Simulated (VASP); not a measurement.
# Si (P1) in VASP: a series of runs

The runs below take Si through single point, with PBE.

All numbers are computed with VASP 6.6.1; they aren't measurements. Logs are shortened: lines on timing, memory, paths and dates and some standing lists are left out, and cuts for length are marked.

## (1) The cell of the first run

The typed cell holds 4 atoms: a = 3.851 Å, b = 3.851 Å, c = 6.365 Å, α = 90.00°, β = 90.00°, γ = 120.00°.

## (2) Single point, PBE (atom 1 (Si) moved by (-0.150, -0.300) A along x and z)

Contents of INCAR:

```
SYSTEM = Si
ALGO = Normal
EDIFF = 1E-6
ENCUT = 500
GGA = PE
GGA_COMPAT = .FALSE.
ISIF = 2
ISMEAR = 0
LASPH = .TRUE.
LCHARG = .TRUE.
LELF = .TRUE.
LREAL = .FALSE.
LVHAR = .TRUE.
LWAVE = .FALSE.
NBANDS = 16
NELM = 120
PREC = Accurate
SIGMA = 0.05
```

Contents of KPOINTS:

```
k-points
0
G
  12 12 6
  0 0 0
```

Contents of POSCAR:

```
Si
1.0
    3.8512806395      0.0000000000      0.0000000000
   -1.9256403198      3.3353068709      0.0000000000
    0.0000000000      0.0000000000      6.3650227019
Si
4
Direct
    0.2943852498      0.6666666667      0.0157983507
    0.6666666667      0.3333333333      0.5629309399
    0.3333333333      0.6666666667      0.4370690601
    0.6666666667      0.3333333333      0.9370690601
```

Potentials or basis: VASP PAW PBE potentials, release 64 (Si).

Started as:

```sh
$ cat potpaw_PBE.64/Si/POTCAR > POTCAR
$ mpirun -np 1 vasp_std > vasp.out
```

OUTCAR:

```text
SYSTEM = Si
   EDIFF = 1E-6
   ENCUT = 500
   GGA = PE
   ISIF = 2
   ISMEAR = 0
   LASPH = .TRUE.
   LREAL = .FALSE.
   NELM = 120
   PREC = Accurate

 ion  position               nearest neighbor table
   1  0.294  0.667  0.016-   4 2.15   4 2.28   4 2.41   3 2.69
   2  0.667  0.333  0.563-   3 2.36   3 2.36   3 2.36   4 2.38
   3  0.333  0.667  0.437-   2 2.36   2 2.36   2 2.36   1 2.69
   4  0.667  0.333  0.937-   1 2.15   1 2.28   2 2.38   1 2.41

  LATTYP: Found a hexagonal cell.
 ALAT       =     3.8512806395
 C/A-ratio  =     1.6527029053

  Lattice vectors:

 A1 = (   3.8512806395,   0.0000000000,   0.0000000000)
 A2 = (  -1.9256403198,   3.3353068709,   0.0000000000)
 A3 = (   0.0000000000,   0.0000000000,   6.3650227019)

Analysis of symmetry for initial positions (statically):
=====================================================================
 Subroutine PRICEL returns:
 Original cell was already a primitive cell.

 Routine SETGRP: Setting up the symmetry group for a
 hexagonal supercell.

 Subroutine GETGRP returns: Found  1 space group operations
 (whereof  1 operations were pure point group operations)
 out of a pool of 24 trial point group operations.

The static configuration has the point symmetry C_1 .

Analysis of symmetry for dynamics (positions and initial velocities):
=====================================================================
 Subroutine PRICEL returns:
 Original cell was already a primitive cell.

 Routine SETGRP: Setting up the symmetry group for a
 hexagonal supercell.

 Subroutine GETGRP returns: Found  1 space group operations
 (whereof  1 operations were pure point group operations)
 out of a pool of 24 trial point group operations.

The dynamic configuration has the point symmetry C_1 .

 Subroutine INISYM returns: Found  1 space group operations
 (whereof  1 operations are pure point group operations),
 and found     1 'primitive' translations

----------------------------------------------------------------------------------------

                                     Primitive cell

  volume of cell :      81.7600

  direct lattice vectors                    reciprocal lattice vectors
     3.851280640  0.000000000  0.000000000     0.259653890  0.149911243  0.000000000
    -1.925640320  3.335306871  0.000000000     0.000000000  0.299822487  0.000000000
     0.000000000  0.000000000  6.365022702     0.000000000  0.000000000  0.157108631

  length of vectors
     3.851280640  3.851280640  6.365022702     0.299822487  0.299822487  0.157108631

  position of ions in fractional coordinates (direct lattice)
     0.294385250  0.666666667  0.015798351
     0.666666667  0.333333333  0.562930940
     0.333333333  0.666666667  0.437069060
     0.666666667  0.333333333  0.937069060

  ion indices of the primitive-cell ions
   primitive index   ion index
                 1           1
                 2           2
                 3           3
                 4           4

----------------------------------------------------------------------------------------

 KPOINTS: k-points

Automatic generation of k-mesh.
 Grid dimensions read from file:
 generate k-points for:   12   12    6

 Generating k-lattice:

  Cartesian coordinates                     Fractional coordinates (reciprocal lattice)
     0.021637824  0.012492604  0.000000000     0.083333333 -0.000000000  0.000000000
     0.000000000  0.024985207  0.000000000     0.000000000  0.083333333  0.000000000
     0.000000000  0.000000000  0.026184772     0.000000000  0.000000000  0.166666667

  Length of vectors
     0.024985207  0.024985207  0.026184772

  Shift w.r.t. Gamma in fractional coordinates (k-lattice)
     0.000000000  0.000000000  0.000000000

 Subroutine IBZKPT returns following result:
 ===========================================

 Found    436 irreducible k-points:

 Following reciprocal coordinates:
            Coordinates               Weight
  0.000000  0.000000  0.000000      1.000000
  0.083333 -0.000000  0.000000      2.000000
  0.000000  0.083333  0.000000      2.000000
 -0.083333  0.083333  0.000000      2.000000
  0.166667 -0.000000  0.000000      2.000000
  0.000000  0.166667  0.000000      2.000000
[... 16 lines left out ...]
  0.166667  0.083333  0.000000      2.000000
 -0.083333  0.250000  0.000000      2.000000
 [... further k-points ...]
   k-points           NKPTS =    436   k-points in BZ     NKDIM =    436   number of bands    NBANDS=     16
   number of dos      NEDOS =    301   number of ions     NIONS =      4
   total plane-waves  NPLWV =  37632
   dimension x,y,z NGX =    28 NGY =   28 NGZ =   48
   dimension x,y,z NGXF=    56 NGYF=   56 NGZF=   96
   ions per type =               4
   NGX,Y,Z   is equivalent  to a cutoff of  12.09, 12.09, 12.54 a.u.
   NGXF,Y,Z  is equivalent  to a cutoff of  24.17, 24.17, 25.07 a.u.
 SYSTEM =  Si
   PREC   = accura    normal or accurate (medium, high low for compatibility)
   ISTART =      0    job   : 0-new  1-cont  2-samecut
   ICHARG =      2    charge: 1-file 2-atom 10-const
   ISPIN  =      1    spin polarized calculation?
   LNONCOLLINEAR =      F non collinear calculations
   LSORBIT =      F    spin-orbit coupling
   LASPH  =      T    aspherical Exc in radial PAW
   ENCUT  =  500.0 eV  36.75 Ry    6.06 a.u.   7.02  7.02 11.60*2*pi/ulx,y,z
   NELM   =    120;   NELMIN=  2; NELMDL= -5     # of ELM steps
   EDIFF  = 0.1E-05   stopping-criterion for ELM
   LREAL  =      F    real-space projection
   EDIFFG = 0.1E-04   stopping-criterion for IOM
   NSW    =      0    number of steps for IOM
   IBRION =     -1    ionic relax: 0-MD 1-quasi-New 2-CG
   NFREE  =      0    steps in history (QN), initial steepest desc. (CG)
   ISIF   =      2    stress and relaxation
   ISYM   =      2    0-nonsym 1-usesym 2-fastsym
   POTIM  = 0.5000    time-step for ionic-motion
   TEBEG  =    0.0;   TEEND  =   0.0 temperature during run
   PSTRESS=    0.0 pullay stress
   NELECT =      16.0000    total number of electrons
   NUPDOWN=      -1.0000    fix difference up-down
   EMIN   =  10.00;   EMAX   =-10.00  energy-range for DOS
   EFERMI =   0.00;   METHOD = LEGACY
   ISMEAR =     0;   SIGMA  =   0.05  broadening in eV -4-tet -1-fermi 0-gaus
   EFERMI_NEDOS =   21; number of points for ismear=-14 and -15
   IALGO  =     38    algorithm
   IMIX   =      4    mixing-type and parameters
     AMIX     =   0.40;   BMIX     =  1.00
     AMIX_MAG =   1.60;   BMIX_MAG =  1.00
  volume/ion in A,a.u.               =      20.44       137.94
  Fermi-wavevector in a.u.,A,eV,Ry     =   0.950461  1.796112 12.291190  0.903377
  Thomas-Fermi vector in A             =   2.078840
   LORBIT       =      0    0 simple, 1 ext, 2 COOP (PROOUT), +10 PAW based schemes
   GGA     = PE    functional components
   LHFCALC =     F    Hartree Fock is set to
   AEXX    =    0.0000 exact exchange contribution
   IVDW    =     0    specifies the selected vdW correction
   LEPSILON=     F    determine dielectric tensor
   LRPA    =     F    only Hartree local field effects (RPA)
 non-spin polarized calculation
 Gauss-broadening in eV      SIGMA  =   0.05
  energy-cutoff  :      500.00
  volume of cell :       81.76
 maximum number of plane-waves:      2094
   NGX = 13   NGY = 13   NGZ = 23

 number of electron      16.0000000 magnetization

 Free energy of the ion-electron system (eV)
  ---------------------------------------------------
  ext. energy  EPLUGINS =         0.00000000
  ---------------------------------------------------
  free energy    TOTEN  =       -20.98120138 eV

  energy without entropy =      -20.98088838  energy(sigma->0) =      -20.98104488

 E-fermi :   5.9695     XC(G=0):  -9.3258

 val. band max:        5.9633291747   @ k =  -0.4167   0.4167   0.1667
 cond. band min:       5.9723581038   @ k =   0.4167  -0.4167   0.1667
 fundamental gap:      0.0090289291
 Fermi energy:         5.9694581964

 k-point     1 :       0.0000    0.0000    0.0000
  band No.  band energies     occupation
      1      -6.3980      2.00000
      2      -4.1746      2.00000
      3      -0.7447      2.00000
      4       3.5371      2.00000
      5       4.3960      2.00000
      6       5.5327      2.00000
[... 8 lines left out ...]
     15      10.0316      0.00000
     16      11.8196      0.00000

 k-point     2 :       0.0833   -0.0000    0.0000
  band No.  band energies     occupation
      1      -6.3159      2.00000
      2      -4.0929      2.00000
      3      -0.6979      2.00000
      4       2.9608      2.00000
      5       4.1639      2.00000
      6       4.9237      2.00000
[... 8 lines left out ...]
     15      10.1429      0.00000
     16      11.3058      0.00000

 k-point     3 :       0.0000    0.0833    0.0000
  band No.  band energies     occupation
      1      -6.3176      2.00000
      2      -4.0936      2.00000
      3      -0.6972      2.00000
      4       3.0803      2.00000
      5       4.0021      2.00000
      6       5.0326      2.00000
[... 8 lines left out ...]
     15      10.2508      0.00000
     16      11.3617      0.00000

 k-point     4 :      -0.0833    0.0833    0.0000
  band No.  band energies     occupation
      1      -6.3195      2.00000
      2      -4.0946      2.00000
      3      -0.6962      2.00000
      4       3.3346      2.00000
      5       3.7060      2.00000
      6       5.1465      2.00000
[... 8 lines left out ...]
     15      10.2955      0.00000
     16      11.5213      0.00000
[... 324 lines left out ...]
 k-point    22 :      -0.1667    0.0833    0.0000
  band No.  band energies     occupation
      1      -6.1582      2.00000
      2      -3.9331      2.00000
      3      -0.6173      2.00000
      4       2.3990      2.00000
      5       3.5041      2.00000
      6       4.2409      2.00000
[... 8 lines left out ...]
     15      10.8738      0.00000
     16      11.0582      0.00000

 k-point    23 :       0.1667    0.0833    0.0000
  band No.  band energies     occupation
      1      -5.8265      2.00000
      2      -3.6067      2.00000
      3      -0.5953      2.00000
      4       1.2817      2.00000
      5       2.9799      2.00000
      6       3.2724      2.00000
[... 8 lines left out ...]
     15      10.6441      0.00000
     16      11.2406      0.00000

 k-point    24 :      -0.0833    0.2500    0.0000
  band No.  band energies     occupation
      1      -5.8520      2.00000
      2      -3.6186      2.00000
      3      -0.5422      2.00000
      4       1.6171      2.00000
      5       2.7762      2.00000
      6       3.2280      2.00000
[... 8 lines left out ...]
     15      10.9029      0.00000
     16      11.5576      0.00000

 [... further k-points ...]

------------------------ aborting loop because EDIFF is reached ----------------------------------------

  FORCE on cell =-STRESS in cart. coord.  units (eV):
  Direction    XX          YY          ZZ          XY          YZ          ZX
  --------------------------------------------------------------------------------------
  -------------------------------------------------------------------------------------
  Total        2.2420551      2.0518649     -1.4791740      2.0878075      0.1832867      0.6984782
  in kB       43.9355373     40.2085502    -28.9860424     40.9128854      3.5917054     13.6874494
  external PRESSURE =      18.3860150 kB  Pullay stress =       0.0000000 kB

 VOLUME and BASIS-vectors are now :
 -----------------------------------------------------------------------------
  energy-cutoff  :      500.00
  volume of cell :       81.76
      direct lattice vectors                 reciprocal lattice vectors
     3.851280640  0.000000000  0.000000000     0.259653890  0.149911243  0.000000000
    -1.925640320  3.335306871  0.000000000     0.000000000  0.299822487  0.000000000
     0.000000000  0.000000000  6.365022702     0.000000000  0.000000000  0.157108631

 POSITION                                       TOTAL-FORCE (eV/Angst)
 -----------------------------------------------------------------------------------
     -0.15000      2.22354      0.10056         2.654013      0.437112      2.805126
      1.92564      1.11177      3.58307         0.022061      0.002890     -0.437364
     -0.00000      2.22354      2.78195        -0.125935     -0.001827     -1.087832
      1.92564      1.11177      5.96447        -2.550139     -0.438175     -1.279930
 -----------------------------------------------------------------------------------
    total drift:                               -0.000009     -0.000013      0.000008

  FREE ENERGIE OF THE ION-ELECTRON SYSTEM (eV)
  ---------------------------------------------------
  free  energy   TOTEN  =       -20.9812013848 eV

  energy  without entropy=      -20.9808883817  energy(sigma->0) =      -20.98104488
```

Wall time 2.9 min (1 thread of Intel Xeon 6975P-C (Granite Rapids), shared host); peak memory 0.46 GiB.

What came out:

```yaml
Free_energy: -20.9812 eV
Pressure: 1.8 GPa
Largest_force: 3.886 eV/Å
Band_gap_on_the_k_mesh: zero (bands 8 and 9 overlap by 0.35 eV)
```

Forces in eV/Å, atoms in the order of the input:
```
Si   2.654  0.437  2.805
Si   0.022  0.003 -0.437
Si  -0.126 -0.002 -1.088
Si  -2.550 -0.438 -1.280
```

Stress tensor (GPa, compression positive):
```
 4.39  4.09  1.37
 4.09  4.02  0.36
 1.37  0.36 -2.90
```

Levels at points of the mesh, in eV from the Fermi level:
```csv
k point,band 5,band 6,band 7,band 8,band 9,band 10,band 11,band 12
"(0.00, 0.00, 0.00)",-1.57,-0.44,-0.17,0.15,0.75,1.50,1.89,2.22
"(0.50, 0.00, 0.00)",-4.23,-3.29,-2.84,-1.66,0.20,2.17,3.46,3.65
"(0.00, 0.50, 0.00)",-4.36,-3.39,-2.63,-1.72,-0.02,2.03,3.31,3.55
"(0.50, 0.50, 0.00)",-4.47,-3.63,-2.44,-1.80,-0.16,1.99,3.32,3.41
"(0.00, 0.00, 0.50)",-2.28,-1.24,-0.77,-0.71,0.87,1.82,1.90,2.83
"(0.50, 0.00, 0.50)",-3.00,-2.45,-2.21,-1.74,0.49,0.73,1.29,1.68
"(0.00, 0.50, 0.50)",-3.18,-2.53,-2.22,-1.76,0.38,0.76,1.26,1.76
"(0.50, 0.50, 0.50)",-3.44,-2.61,-2.24,-1.83,0.23,0.94,1.25,1.88
```

Caveat: the cell differs from its parent crystal (atom 1 (Si) moved by (-0.150, -0.300) A along x and z); semilocal functionals underestimate gaps, so a narrow gap can read as zero; forces of over 1 eV/Å act on the atoms, so gaps and moduli don't describe the material at rest.

## (3) Single point, PBE (atom 1 (Si) moved by (-0.150, +0.000) A along x and z)

Contents of INCAR:

```
SYSTEM = Si
PREC = Accurate ; ENCUT = 500
EDIFF = 1E-6 ; ISMEAR = 0
SIGMA = 0.05 ; LREAL = .FALSE.
LASPH = .TRUE. ; NELM = 120
ALGO = Normal ; ISIF = 2
LWAVE = .FALSE. ; LCHARG = .TRUE.
GGA = PE ; LELF = .TRUE.
LVHAR = .TRUE. ; NBANDS = 16
GGA_COMPAT = .FALSE.
```

Contents of KPOINTS:

```
regular mesh
0
G
  12 12 6
  0 0 0
```

POSCAR, as its differences from that of step 2:

```diff
@@ -8,3 +8,3 @@
 Direct
-    0.2943852498      0.6666666667      0.0157983507
+    0.2943852498      0.6666666667      0.0629309399
     0.6666666667      0.3333333333      0.5629309399
```

Potentials or basis: VASP PAW PBE potentials, release 64 (Si).

Started as:

```sh
$ cat potpaw_PBE.64/Si/POTCAR > POTCAR
$ mpirun -np 1 vasp_std > vasp.out
```

Wall time 2.7 min (1 thread of Intel Xeon 6975P-C (Granite Rapids), shared host); peak memory 0.47 GiB.

The run converged. Its results:

```yaml
Free_energy: -21.5135 eV
Pressure: 0.3 GPa
Largest_force: 1.925 eV/Å
Band_gap_on_the_k_mesh: zero (bands 8 and 9 overlap by 0.04 eV)
```

Forces on the atoms (eV/Å):
```
Si   1.889  0.297  0.227
Si   0.029  0.003  0.006
Si  -0.114 -0.005 -0.032
Si  -1.804 -0.295 -0.201
```

Stress tensor (GPa, compression positive):
```
 0.66  2.28  1.84
 2.28  0.32  0.38
 1.84  0.38 -0.01
```

Levels at points of the mesh, in eV from the Fermi level:
```
           k point  band 6  band 7  band 8  band 9  band 10  band 11
(0.00, 0.00, 0.00)   -0.77   -0.48    0.03    0.65     1.42     1.86
(0.50, 0.00, 0.00)   -3.43   -3.24   -1.63    0.22     2.11     2.82
(0.00, 0.50, 0.00)   -3.35   -3.20   -1.72    0.07     1.92     2.69
(0.50, 0.50, 0.00)   -3.43   -3.08   -1.86   -0.01     1.85     2.47
(0.00, 0.00, 0.50)   -1.25   -1.24   -0.73    1.38     1.44     2.14
(0.50, 0.00, 0.50)   -2.73   -2.67   -2.45    0.47     0.63     1.24
(0.00, 0.50, 0.50)   -2.81   -2.66   -2.42    0.54     0.58     1.30
(0.50, 0.50, 0.50)   -2.82   -2.73   -2.67    0.51     0.66     1.21
```

Caveat: the cell differs from its parent crystal (atom 1 (Si) moved by (-0.150, +0.000) A along x and z); semilocal functionals underestimate gaps, so a narrow gap can read as zero; forces of over 1 eV/Å act on the atoms, so gaps and moduli don't describe the material at rest.
